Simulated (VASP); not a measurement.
# LaAl2 (Fd-3m) in VASP: single point with LDA

Aim: the single point of LaAl2 with LDA.

Everything below comes from runs of VASP 6.6.1. Logs are shortened: lines on timing, memory, paths and dates and some standing lists are left out, and cuts for length are marked.

### Step 1. The cell of the first run

The structure is cubic, space group Fd-3m (No. 227). The conventional cell has a = 8.129 Å, b = 8.129 Å, c = 8.129 Å, α = 90.00°, β = 90.00°, γ = 90.00°. La (site symmetry -43m) has 12 Al at 3.37 Å and 4 La at 3.52 Å within 4.4 Å. Within 3.8 Å of Al (site symmetry -3m) lie 6 Al at 2.87 Å and 6 La at 3.37 Å.

### Step 2. Single point, LDA

INCAR

```
SYSTEM = LaAl2
PREC = Accurate ; ENCUT = 500
EDIFF = 1E-6 ; ISMEAR = 0
SIGMA = 0.05 ; LREAL = .False.
LASPH = .True. ; NELM = 200
ALGO = Normal ; ISIF = 2
LWAVE = .False. ; LCHARG = .True.
GGA = CA ; LELF = .True.
LVHAR = .True. ; NBANDS = 26
GGA_COMPAT = .False. ; LMAXMIX = 6
```

KPOINTS

```
regular mesh
0
Gamma
  5 5 5
  0 0 0
```

POSCAR

```
LaAl2
1.0
    0.0000000000      4.0644650000      4.0644650000
    4.0644650000      0.0000000000      4.0644650000
    4.0644650000      4.0644650000      0.0000000000
La Al
2 4
Direct
    0.5000000000      0.5000000000      0.5000000000
    0.7500000000      0.7500000000      0.7500000000
    0.1250000000      0.1250000000      0.1250000000
    0.6250000000      0.1250000000      0.1250000000
    0.1250000000      0.6250000000      0.1250000000
    0.1250000000      0.1250000000      0.6250000000
```

Potentials or basis: VASP PAW LDA potentials, release 64 (La, Al).

The run is started by

```sh
> cat potpaw_LDA.64/La/POTCAR potpaw_LDA.64/Al/POTCAR > POTCAR
> mpirun -np 1 vasp_std > vasp.out
```

OUTCAR:

```text
SYSTEM = LaAl2
   PREC = Accurate
   ENCUT = 500
   EDIFF = 1E-6
   ISMEAR = 0
   LREAL = .False.
   LASPH = .True.
   NELM = 200
   ISIF = 2
   GGA = CA

 ion  position               nearest neighbor table
   1  0.500  0.500  0.500-   5 3.37   6 3.37   4 3.37   6 3.37   3 3.37   4 3.37   5 3.37   3 3.37
                             3 3.37   4 3.37   5 3.37   6 3.37   2 3.52   2 3.52   2 3.52   2 3.52
   2  0.750  0.750  0.750-   3 3.37   4 3.37   5 3.37   4 3.37   6 3.37   5 3.37   6 3.37   4 3.37
                             5 3.37   3 3.37   6 3.37   3 3.37   1 3.52   1 3.52   1 3.52   1 3.52
   3  0.125  0.125  0.125-   4 2.87   5 2.87   6 2.87   6 2.87   5 2.87   4 2.87   1 3.37   2 3.37
                             1 3.37   2 3.37   1 3.37   2 3.37
   4  0.625  0.125  0.125-   3 2.87   6 2.87   5 2.87   3 2.87   5 2.87   6 2.87   2 3.37   1 3.37
                             2 3.37   1 3.37   1 3.37   2 3.37
   5  0.125  0.625  0.125-   3 2.87   6 2.87   3 2.87   4 2.87   6 2.87   4 2.87   1 3.37   2 3.37
                             1 3.37   2 3.37   1 3.37   2 3.37
   6  0.125  0.125  0.625-   3 2.87   3 2.87   4 2.87   5 2.87   5 2.87   4 2.87   1 3.37   2 3.37
                             1 3.37   2 3.37   1 3.37   2 3.37

  LATTYP: Found a face centered cubic cell.
 ALAT       =     8.1289300000

  Lattice vectors:

 A1 = (   0.0000000000,   4.0644650000,   4.0644650000)
 A2 = (   4.0644650000,   0.0000000000,   4.0644650000)
 A3 = (   4.0644650000,   4.0644650000,   0.0000000000)

Analysis of symmetry for initial positions (statically):
=====================================================================
 Subroutine PRICEL returns:
 Original cell was already a primitive cell.

 Routine SETGRP: Setting up the symmetry group for a
 face centered cubic supercell.

 Subroutine GETGRP returns: Found 48 space group operations
 (whereof 24 operations were pure point group operations)
 out of a pool of 48 trial point group operations.

The static configuration has the point symmetry T_d .
 The point group associated with its full space group is O_h .

Analysis of symmetry for dynamics (positions and initial velocities):
=====================================================================
 Subroutine PRICEL returns:
 Original cell was already a primitive cell.

 Routine SETGRP: Setting up the symmetry group for a
 face centered cubic supercell.

 Subroutine GETGRP returns: Found 48 space group operations
 (whereof 24 operations were pure point group operations)
 out of a pool of 48 trial point group operations.

The dynamic configuration has the point symmetry T_d .
 The point group associated with its full space group is O_h .

[... 96 lines left out ...]
   NFREE  =      0    steps in history (QN), initial steepest desc. (CG)
   ISIF   =      2    stress and relaxation
   ISYM   =      2    0-nonsym 1-usesym 2-fastsym
   POTIM  = 0.5000    time-step for ionic-motion
   TEBEG  =    0.0;   TEEND  =   0.0 temperature during run
   PSTRESS=    0.0 pullay stress
   NELECT =      34.0000    total number of electrons
   NUPDOWN=      -1.0000    fix difference up-down
   EMIN   =  10.00;   EMAX   =-10.00  energy-range for DOS
   EFERMI =   0.00;   METHOD = LEGACY
   ISMEAR =     0;   SIGMA  =   0.05  broadening in eV -4-tet -1-fermi 0-gaus
   EFERMI_NEDOS =   21; number of points for ismear=-14 and -15
   IALGO  =     38    algorithm
   IMIX   =      4    mixing-type and parameters
     AMIX     =   0.40;   BMIX     =  1.00
     AMIX_MAG =   1.60;   BMIX_MAG =  1.00
  volume/ion in A,a.u.               =      22.38       151.04
  Fermi-wavevector in a.u.,A,eV,Ry     =   1.035669  1.957131 14.593756  1.072611
  Thomas-Fermi vector in A             =   2.170023
   LORBIT       =      0    0 simple, 1 ext, 2 COOP (PROOUT), +10 PAW based schemes
   GGA     = CA    functional components
   LHFCALC =     F    Hartree Fock is set to
   AEXX    =    0.0000 exact exchange contribution
   IVDW    =     0    specifies the selected vdW correction
   LEPSILON=     F    determine dielectric tensor
   LRPA    =     F    only Hartree local field effects (RPA)
 non-spin polarized calculation
 Gauss-broadening in eV      SIGMA  =   0.05
  energy-cutoff  :      500.00
  volume of cell :      134.29
 maximum number of plane-waves:      3479
 NGX is ok and might be reduce to    42
   NGX = 21   NGY = 21   NGZ = 21

 number of electron      34.0000001 magnetization

 Free energy of the ion-electron system (eV)
  ---------------------------------------------------
  ext. energy  EPLUGINS =         0.00000000
  ---------------------------------------------------
  free energy    TOTEN  =       -30.86300038 eV

  energy without entropy =      -30.86057269  energy(sigma->0) =      -30.86178653

 E-fermi :   7.9334     XC(G=0): -10.2522

 val. band max:        7.8447176984   @ k =   0.4000   0.0000   0.0000
 cond. band min:       7.9561736636   @ k =  -0.2000   0.2000   0.0000
 fundamental gap:      0.1114559652
 Fermi energy:         7.9333761661

 k-point     1 :       0.0000    0.0000    0.0000
  band No.  band energies     occupation
      1     -24.5454      2.00000
      2     -24.2726      2.00000
      3      -8.5936      2.00000
      4      -8.5936      2.00000
      5      -8.5936      2.00000
      6      -7.9927      2.00000
[... 279 lines left out ...]
     25       9.8845      0.00000
     26       9.9551      0.00000

------------------------ aborting loop because EDIFF is reached ----------------------------------------

  FORCE on cell =-STRESS in cart. coord.  units (eV):
  Direction    XX          YY          ZZ          XY          YZ          ZX
  --------------------------------------------------------------------------------------
  -------------------------------------------------------------------------------------
  Total       -2.9881667     -2.9881667     -2.9881667     -0.0000000      0.0000000     -0.0000000
  in kB      -35.6512900    -35.6512900    -35.6512900     -0.0000000      0.0000000     -0.0000000
  external PRESSURE =     -35.6512900 kB  Pullay stress =       0.0000000 kB

 VOLUME and BASIS-vectors are now :
 -----------------------------------------------------------------------------
  energy-cutoff  :      500.00
  volume of cell :      134.29
      direct lattice vectors                 reciprocal lattice vectors
     0.000000000  4.064465000  4.064465000    -0.123017420  0.123017420  0.123017420
     4.064465000  0.000000000  4.064465000     0.123017420 -0.123017420  0.123017420
     4.064465000  4.064465000  0.000000000     0.123017420  0.123017420 -0.123017420

 POSITION                                       TOTAL-FORCE (eV/Angst)
 -----------------------------------------------------------------------------------
      4.06447      4.06447      4.06447        -0.000000     -0.000000      0.000000
      6.09670      6.09670      6.09670         0.000000      0.000000      0.000000
      1.01612      1.01612      1.01612        -0.000000     -0.000000      0.000000
      1.01612      3.04835      3.04835        -0.000000     -0.000000     -0.000000
      3.04835      1.01612      3.04835        -0.000000     -0.000000     -0.000000
      3.04835      3.04835      1.01612        -0.000000     -0.000000     -0.000000
 -----------------------------------------------------------------------------------
    total drift:                               -0.000000     -0.000000     -0.000000

  FREE ENERGIE OF THE ION-ELECTRON SYSTEM (eV)
  ---------------------------------------------------
  free  energy   TOTEN  =       -30.8630003762 eV

  energy  without entropy=      -30.8605726912  energy(sigma->0) =      -30.86178653
```

Run time: 32 s. Hardware: 1 thread of AMD EPYC 7R13 (Zen 3), shared host; peak memory 0.19 GiB.

What came out:

```
Free energy            : -30.8630 eV
Pressure               : -3.6 GPa
Band gap on the k mesh : zero (bands 17 and 18 overlap by 2.13 eV)
```

Caveat: the cell stands under tension; spin-orbit coupling is left out, which moves the levels of the heavy elements.

The gap in the log of VASP goes by the Fermi energy; the results here count the filled bands.